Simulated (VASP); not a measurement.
# LaN (P4/nmm) in VASP: further runs

Runs on LaN. Level: LDA. Tasks: single point.

Everything below comes from runs of VASP 6.6.1. Logs are shortened: lines on timing, memory, paths and dates and some standing lists are left out, and cuts for length are marked.

### 1 The cell of the first run

Symmetry: P4/nmm, No. 129, tetragonal system. Conventional cell: a = 4.298 Å, b = 4.298 Å, c = 3.417 Å, α = 90.00°, β = 90.00°, γ = 90.00°. La (site symmetry 4mm) has 4 N at 2.38 Å within 3.1 Å. Within 3.1 Å of N (site symmetry -4m2) lie 4 La at 2.38 Å and 4 N at 3.04 Å.

### 2 Single point, LDA (volume scaled by 0.94, then relaxed in part)

INCAR reads:

```
ALGO = Normal
EDIFF = 1E-7
ENCUT = 520
ISIF = 2
ISMEAR = 0
LASPH = T
LCHARG = T
LELF = T
LREAL = F
LVHAR = T
LWAVE = F
NBANDS = 24
NELM = 100
PREC = Accurate
SIGMA = 0.02
```

KPOINTS reads:

```
k-points
0
Gamma
  6 6 8
```

POSCAR reads:

```
LaN
1.0
    4.2981375681      0.0000000000      0.0000000000
    0.0000000000      4.2981375681      0.0000000000
    0.0000000000      0.0000000000      3.4171585823
La N
2 2
Direct
    0.5000000000      0.0000000000      0.3019903786
    0.0000000000      0.5000000000      0.6980096214
    0.5000000000      0.5000000000      0.0000000000
    0.0000000000      0.0000000000      0.0000000000
```

Potentials or basis: VASP PAW LDA potentials, release 64 (La, N).

The run is started by

```sh
$ cat potpaw_LDA.64/La/POTCAR potpaw_LDA.64/N/POTCAR > POTCAR
$ mpirun -np 1 vasp_std > vasp.out
```

OUTCAR:

```text
EDIFF = 1E-7
   ENCUT = 520
   ISIF = 2
   ISMEAR = 0
   LASPH = T
   LREAL = F
   NELM = 100
   PREC = Accurate

 ion  position               nearest neighbor table
   1  0.500  0.000  0.302-   3 2.38   4 2.38   3 2.38   4 2.38   2 3.33   2 3.33   2 3.33   2 3.33
                             2 3.67   2 3.67   2 3.67   2 3.67
   2  0.000  0.500  0.698-   3 2.38   4 2.38   4 2.38   3 2.38   1 3.33   1 3.33   1 3.33   1 3.33
                             1 3.67   1 3.67   1 3.67   1 3.67
   3  0.500  0.500  0.000-   1 2.38   2 2.38   1 2.38   2 2.38
   4  0.000  0.000  0.000-   1 2.38   2 2.38   2 2.38   1 2.38

  LATTYP: Found a simple tetragonal cell.
 ALAT       =     4.2981375681
 C/A-ratio  =     0.7950323898

  Lattice vectors:

 A1 = (   4.2981375681,   0.0000000000,   0.0000000000)
 A2 = (   0.0000000000,   4.2981375681,   0.0000000000)
 A3 = (   0.0000000000,   0.0000000000,   3.4171585823)

Analysis of symmetry for initial positions (statically):
=====================================================================
 Subroutine PRICEL returns:
 Original cell was already a primitive cell.

 Routine SETGRP: Setting up the symmetry group for a
 simple tetragonal supercell.

 Subroutine GETGRP returns: Found 16 space group operations
 (whereof  8 operations were pure point group operations)
 out of a pool of 16 trial point group operations.

The static configuration has the point symmetry D_2d.
 The point group associated with its full space group is D_4h.

Analysis of symmetry for dynamics (positions and initial velocities):
=====================================================================
 Subroutine PRICEL returns:
 Original cell was already a primitive cell.

 Routine SETGRP: Setting up the symmetry group for a
 simple tetragonal supercell.

 Subroutine GETGRP returns: Found 16 space group operations
 (whereof  8 operations were pure point group operations)
 out of a pool of 16 trial point group operations.

The dynamic configuration has the point symmetry D_2d.
 The point group associated with its full space group is D_4h.

 Subroutine INISYM returns: Found 16 space group operations
 (whereof  8 operations are pure point group operations),
 and found     1 'primitive' translations

----------------------------------------------------------------------------------------

                                     Primitive cell

  volume of cell :      63.1285

  direct lattice vectors                    reciprocal lattice vectors
     4.298137568  0.000000000  0.000000000     0.232658910  0.000000000  0.000000000
     0.000000000  4.298137568  0.000000000     0.000000000  0.232658910  0.000000000
     0.000000000  0.000000000  3.417158582     0.000000000  0.000000000  0.292640794

  length of vectors
     4.298137568  4.298137568  3.417158582     0.232658910  0.232658910  0.292640794

  position of ions in fractional coordinates (direct lattice)
     0.500000000  0.000000000  0.301990379
     0.000000000  0.500000000  0.698009621
     0.500000000  0.500000000  0.000000000
     0.000000000  0.000000000  0.000000000

  ion indices of the primitive-cell ions
   primitive index   ion index
                 1           1
                 2           2
                 3           3
                 4           4

----------------------------------------------------------------------------------------

 KPOINTS: k-points

Automatic generation of k-mesh.
 Grid dimensions read from file:
 generate k-points for:    6    6    8

 Generating k-lattice:

  Cartesian coordinates                     Fractional coordinates (reciprocal lattice)
     0.038776485  0.000000000  0.000000000     0.166666667  0.000000000  0.000000000
     0.000000000  0.038776485  0.000000000     0.000000000  0.166666667  0.000000000
     0.000000000  0.000000000  0.036580099     0.000000000  0.000000000  0.125000000

  Length of vectors
     0.038776485  0.038776485  0.036580099

  Shift w.r.t. Gamma in fractional coordinates (k-lattice)
     0.000000000  0.000000000  0.000000000

 Subroutine IBZKPT returns following result:
 ===========================================

 Found     50 irreducible k-points:

 Following reciprocal coordinates:
            Coordinates               Weight
  0.000000  0.000000  0.000000      1.000000
  0.166667  0.000000  0.000000      4.000000
  0.333333  0.000000  0.000000      4.000000
  0.500000  0.000000  0.000000      2.000000
  0.166667  0.166667  0.000000      4.000000
  0.333333  0.166667  0.000000      8.000000
[... 16 lines left out ...]
  0.333333  0.000000  0.250000      8.000000
  0.500000  0.000000  0.250000      4.000000
 [... further k-points ...]
   k-points           NKPTS =     50   k-points in BZ     NKDIM =     50   number of bands    NBANDS=     24
   number of dos      NEDOS =    301   number of ions     NIONS =      4
   total plane-waves  NPLWV =  28672
   dimension x,y,z NGX =    32 NGY =   32 NGZ =   28
   dimension x,y,z NGXF=    64 NGYF=   64 NGZF=   56
   ions per type =               2   2
   NGX,Y,Z   is equivalent  to a cutoff of  12.38, 12.38, 13.62 a.u.
   NGXF,Y,Z  is equivalent  to a cutoff of  24.75, 24.75, 27.24 a.u.
 SYSTEM =  unknown system
   PREC   = accura    normal or accurate (medium, high low for compatibility)
   ISTART =      0    job   : 0-new  1-cont  2-samecut
   ICHARG =      2    charge: 1-file 2-atom 10-const
   ISPIN  =      1    spin polarized calculation?
   LNONCOLLINEAR =      F non collinear calculations
   LSORBIT =      F    spin-orbit coupling
   LASPH  =      T    aspherical Exc in radial PAW
   ENCUT  =  520.0 eV  38.22 Ry    6.18 a.u.   7.99  7.99  6.35*2*pi/ulx,y,z
   NELM   =    100;   NELMIN=  2; NELMDL= -5     # of ELM steps
   EDIFF  = 0.1E-06   stopping-criterion for ELM
   LREAL  =      F    real-space projection
   EDIFFG = 0.1E-05   stopping-criterion for IOM
   NSW    =      0    number of steps for IOM
   IBRION =     -1    ionic relax: 0-MD 1-quasi-New 2-CG
   NFREE  =      0    steps in history (QN), initial steepest desc. (CG)
   ISIF   =      2    stress and relaxation
   ISYM   =      2    0-nonsym 1-usesym 2-fastsym
   POTIM  = 0.5000    time-step for ionic-motion
   TEBEG  =    0.0;   TEEND  =   0.0 temperature during run
   PSTRESS=    0.0 pullay stress
   NELECT =      32.0000    total number of electrons
   NUPDOWN=      -1.0000    fix difference up-down
   EMIN   =  10.00;   EMAX   =-10.00  energy-range for DOS
   EFERMI =   0.00;   METHOD = LEGACY
   ISMEAR =     0;   SIGMA  =   0.02  broadening in eV -4-tet -1-fermi 0-gaus
   EFERMI_NEDOS =   21; number of points for ismear=-14 and -15
   IALGO  =     38    algorithm
   IMIX   =      4    mixing-type and parameters
     AMIX     =   0.40;   BMIX     =  1.00
     AMIX_MAG =   1.60;   BMIX_MAG =  1.00
  volume/ion in A,a.u.               =      15.78       106.50
  Fermi-wavevector in a.u.,A,eV,Ry     =   1.305318  2.466693 23.182346  1.703854
  Thomas-Fermi vector in A             =   2.436195
   LORBIT       =      0    0 simple, 1 ext, 2 COOP (PROOUT), +10 PAW based schemes
   GGA     = CA    functional components
   LHFCALC =     F    Hartree Fock is set to
   AEXX    =    0.0000 exact exchange contribution
   IVDW    =     0    specifies the selected vdW correction
   LEPSILON=     F    determine dielectric tensor
   LRPA    =     F    only Hartree local field effects (RPA)
 non-spin polarized calculation
 Gauss-broadening in eV      SIGMA  =   0.02
  energy-cutoff  :      520.00
  volume of cell :       63.13
 maximum number of plane-waves:      1720
 NGX is ok and might be reduce to    32
   NGX = 15   NGY = 15   NGZ = 13

 number of electron      32.0000001 magnetization

 Free energy of the ion-electron system (eV)
  ---------------------------------------------------
  ext. energy  EPLUGINS =         0.00000000
  ---------------------------------------------------
  free energy    TOTEN  =       -34.63880654 eV

  energy without entropy =      -34.63880654  energy(sigma->0) =      -34.63880654

 E-fermi :   9.9247     XC(G=0): -11.7612

 val. band max:        9.8311702172   @ k =   0.1667   0.1667   0.0000
 cond. band min:      10.6744450081   @ k =   0.0000   0.0000   0.0000
 fundamental gap:      0.8432747909
 Fermi energy:         9.9246553143

 k-point     1 :       0.0000    0.0000    0.0000
  band No.  band energies     occupation
      1     -21.4961      2.00000
      2     -20.7328      2.00000
      3      -6.1558      2.00000
      4      -6.1558      2.00000
      5      -5.2942      2.00000
      6      -4.1916      2.00000
[... 16 lines left out ...]
     23      13.4649      0.00000
     24      13.5174      0.00000

 k-point     2 :       0.1667    0.0000    0.0000
  band No.  band energies     occupation
      1     -21.4429      2.00000
      2     -20.7807      2.00000
      3      -6.3409      2.00000
      4      -6.0428      2.00000
      5      -5.3698      2.00000
      6      -4.5804      2.00000
[... 16 lines left out ...]
     23      13.2129      0.00000
     24      13.4309      0.00000

 k-point     3 :       0.3333    0.0000    0.0000
  band No.  band energies     occupation
      1     -21.2984      2.00000
      2     -20.9148      2.00000
      3      -6.5413      2.00000
      4      -5.8910      2.00000
      5      -5.7231      2.00000
      6      -4.7494      2.00000
[... 16 lines left out ...]
     23      13.3804      0.00000
     24      13.6535      0.00000
[... 514 lines left out ...]
 k-point    23 :       0.3333    0.0000    0.2500
  band No.  band energies     occupation
      1     -21.1532      2.00000
      2     -20.8585      2.00000
      3      -6.7593      2.00000
      4      -6.2437      2.00000
      5      -5.4722      2.00000
      6      -5.0789      2.00000
[... 16 lines left out ...]
     23      13.5401      0.00000
     24      13.6955      0.00000

 k-point    24 :       0.5000    0.0000    0.2500
  band No.  band energies     occupation
      1     -21.0013      2.00000
      2     -21.0013      2.00000
      3      -6.6803      2.00000
      4      -6.6803      2.00000
      5      -5.1047      2.00000
      6      -5.1047      2.00000
[... 16 lines left out ...]
     23      13.6869      0.00000
     24      13.6869      0.00000

 [... further k-points ...]

------------------------ aborting loop because EDIFF is reached ----------------------------------------

  FORCE on cell =-STRESS in cart. coord.  units (eV):
  Direction    XX          YY          ZZ          XY          YZ          ZX
  --------------------------------------------------------------------------------------
  -------------------------------------------------------------------------------------
  Total        1.9977331      1.9977331      1.9887053      0.0000000     -0.0000000      0.0000000
  in kB       50.7016742     50.7016742     50.4725515      0.0000000     -0.0000000      0.0000000
  external PRESSURE =      50.6253000 kB  Pullay stress =       0.0000000 kB

 VOLUME and BASIS-vectors are now :
 -----------------------------------------------------------------------------
  energy-cutoff  :      520.00
  volume of cell :       63.13
      direct lattice vectors                 reciprocal lattice vectors
     4.298137568  0.000000000  0.000000000     0.232658910  0.000000000  0.000000000
     0.000000000  4.298137568  0.000000000     0.000000000  0.232658910  0.000000000
     0.000000000  0.000000000  3.417158582     0.000000000  0.000000000  0.292640794

 POSITION                                       TOTAL-FORCE (eV/Angst)
 -----------------------------------------------------------------------------------
      2.14907      0.00000      1.03195         0.000000      0.000000      0.009667
      0.00000      2.14907      2.38521         0.000000     -0.000000     -0.009667
      2.14907      2.14907      0.00000         0.000000      0.000000      0.000000
      0.00000      0.00000      0.00000         0.000000     -0.000000      0.000000
 -----------------------------------------------------------------------------------
    total drift:                                0.000000     -0.000000     -0.000000

  FREE ENERGIE OF THE ION-ELECTRON SYSTEM (eV)
  ---------------------------------------------------
  free  energy   TOTEN  =       -34.6388065365 eV

  energy  without entropy=      -34.6388065365  energy(sigma->0) =      -34.63880654
```

Wall time 75 s (1 thread of Intel Xeon Platinum 8375C at 2.90GHz (Ice Lake), shared host); peak memory 0.21 GiB.

What came out:

* Free energy: -34.6388 eV
* Pressure: 5.1 GPa
* Largest force: 0.010 eV/Å
* Band gap on the k mesh: 0.84 eV, indirect (least direct gap 1.09 eV)

Forces in eV/Å, atoms in the order of the input:
```
La   0.000  0.000  0.010
La   0.000  0.000 -0.010
N    0.000  0.000  0.000
N    0.000  0.000  0.000
```

Levels at points of the mesh, in eV from the valence-band top:
| k point | band 14 | band 15 | band 16 | band 17 | band 18 | band 19 |
| --- | --- | --- | --- | --- | --- | --- |
| (0.00, 0.00, 0.00) | -1.18 | -0.25 | -0.25 | 0.84 | 2.31 | 2.37 |
| (0.50, 0.00, 0.00) | -1.27 | -0.96 | -0.96 | 2.31 | 2.31 | 2.73 |
| (0.50, 0.50, 0.00) | -1.63 | -0.94 | -0.94 | 1.87 | 1.87 | 2.90 |
| (0.00, 0.00, 0.50) | -2.80 | -1.75 | -1.75 | 1.98 | 2.86 | 3.25 |
| (0.50, 0.00, 0.50) | -2.23 | -1.32 | -1.32 | 3.30 | 3.30 | 3.52 |
| (0.50, 0.50, 0.50) | -1.31 | -1.18 | -1.18 | 2.74 | 2.74 | 3.02 |

Caveat: spin-orbit coupling is left out, which moves the levels of the heavy elements. A k mesh can miss the band edges.

### 3 Single point, LDA

INCAR reads:

```
SYSTEM = LaN
PREC = Accurate ; ENCUT = 520
EDIFF = 1E-6 ; ISMEAR = 0
SIGMA = 0.01 ; LREAL = .FALSE.
LASPH = .TRUE. ; NELM = 100
ALGO = Normal ; ISIF = 2
LWAVE = .FALSE. ; LCHARG = .FALSE.
GGA = CA ; NBANDS = 24
```

KPOINTS reads:

```
regular mesh
0
G
  6 6 8
  0 0 0
```

POSCAR is that of step 2.

Potentials or basis: VASP PAW LDA potentials, release 64 (La, N).

The run is started by

```sh
$ cat potpaw_LDA.64/La/POTCAR potpaw_LDA.64/N/POTCAR > POTCAR
$ mpirun -np 1 vasp_std > vasp.out
```

It took 61 s on 1 thread of Intel Xeon Platinum 8375C at 2.90GHz (Ice Lake), shared host; peak memory 0.21 GiB.

Results (log left out):

```
Free energy            : -34.6388 eV
Pressure               : 5.0 GPa
Largest force          : 0.012 eV/Å
Band gap on the k mesh : 0.84 eV, indirect (least direct gap 1.09 eV)
```

Forces in eV/Å, atoms in the order of the input:
```
La   0.000  0.000  0.012
La   0.000  0.000 -0.012
N    0.000  0.000  0.000
N    0.000  0.000  0.000
```

Levels at points of the mesh, in eV from the valence-band top:
```tsv
k point	band 14	band 15	band 16	band 17	band 18	band 19
(0.00, 0.00, 0.00)	-1.18	-0.25	-0.25	0.84	2.31	2.36
(0.50, 0.00, 0.00)	-1.27	-0.96	-0.96	2.31	2.31	2.73
(0.50, 0.50, 0.00)	-1.63	-0.94	-0.94	1.87	1.87	2.90
(0.00, 0.00, 0.50)	-2.80	-1.75	-1.75	1.98	2.86	3.24
(0.50, 0.00, 0.50)	-2.23	-1.32	-1.32	3.30	3.30	3.51
(0.50, 0.50, 0.50)	-1.31	-1.18	-1.18	2.74	2.74	3.02
```

Caveat: spin-orbit coupling is left out, which moves the levels of the heavy elements. A hybrid or GW would open this gap; LDA tends to underestimate it.

### 4 Single point, LDA (volume scaled by 0.97, then relaxed in part)

INCAR reads:

```
PREC = Accurate
ENCUT = 520
EDIFF = 1E-6
ISMEAR = 0
SIGMA = 0.02
LREAL = F
LASPH = T
NELM = 60
ALGO = Normal
ISIF = 2
LWAVE = F
LCHARG = F
NBANDS = 24
```

KPOINTS reads:

```
regular mesh
0
Gamma
  6 6 8
```

POSCAR reads:

```
LaN
1.0
    4.3260947916      0.0000000000      0.0000000000
    0.0000000000      4.3260947916      0.0000000000
    0.0000000000      0.0000000000      3.4807880167
La N
2 2
Direct
    0.5000000000      0.0000000000      0.2936279004
    0.0000000000      0.5000000000      0.7063720996
    0.5000000000      0.5000000000      0.0000000000
    0.0000000000      0.0000000000      0.0000000000
```

The run is started by

```sh
$ cat potpaw_LDA.64/La/POTCAR potpaw_LDA.64/N/POTCAR > POTCAR
$ mpirun -np 1 vasp_std > vasp.out
```

Run time: 74 s. Hardware: 1 thread of Intel Xeon Platinum 8375C at 2.90GHz (Ice Lake), shared host; peak memory 0.21 GiB.

It converged, with:

- Free energy: -34.6842 eV
- Pressure: 2.2 GPa
- Largest force: 0.011 eV/Å
- Band gap on the k mesh: 1.02 eV, indirect (least direct gap 1.28 eV)

Forces on the atoms (eV/Å):
```
La   0.000  0.000  0.011
La   0.000  0.000 -0.011
N    0.000  0.000  0.000
N    0.000  0.000  0.000
```

Levels at points of the mesh, in eV from the valence-band top:
| k point | band 14 | band 15 | band 16 | band 17 | band 18 | band 19 |
| --- | --- | --- | --- | --- | --- | --- |
| (0.00, 0.00, 0.00) | -1.18 | -0.26 | -0.26 | 1.02 | 2.37 | 2.43 |
| (0.50, 0.00, 0.00) | -1.24 | -0.97 | -0.97 | 2.25 | 2.25 | 2.70 |
| (0.50, 0.50, 0.00) | -1.58 | -0.86 | -0.86 | 1.90 | 1.90 | 2.84 |
| (0.00, 0.00, 0.50) | -2.60 | -1.66 | -1.66 | 2.12 | 2.87 | 3.25 |
| (0.50, 0.00, 0.50) | -2.18 | -1.31 | -1.31 | 3.27 | 3.27 | 3.52 |
| (0.50, 0.50, 0.50) | -1.29 | -1.18 | -1.18 | 2.77 | 2.77 | 2.97 |

Caveat: spin-orbit coupling is left out, which moves the levels of the heavy elements.

### 5 Overview

```tsv
cell	smearing	gap on the mesh (eV)	pressure (GPa)	largest force (eV/Å)
a = 4.298, b = 4.298, c = 3.417 Å, 4 atoms	gaussian 0.02 eV	0.84	5.1	0.01
a = 4.298, b = 4.298, c = 3.417 Å, 4 atoms	gaussian 0.01 eV	0.84	5.0	0.01
a = 4.326, b = 4.326, c = 3.481 Å, 4 atoms	gaussian 0.02 eV	1.02	2.2	0.01
```

Alike in all rows: task single point; level LDA; potentials or basis VASP PAW LDA potentials, release 64 (La, N); no spin polarisation; k mesh 6 × 6 × 8; cutoff (eV) 520.

Caveats: spin-orbit coupling is left out, which moves the levels of the heavy elements.

Absolute energies hang on the potentials; compare differences alone.
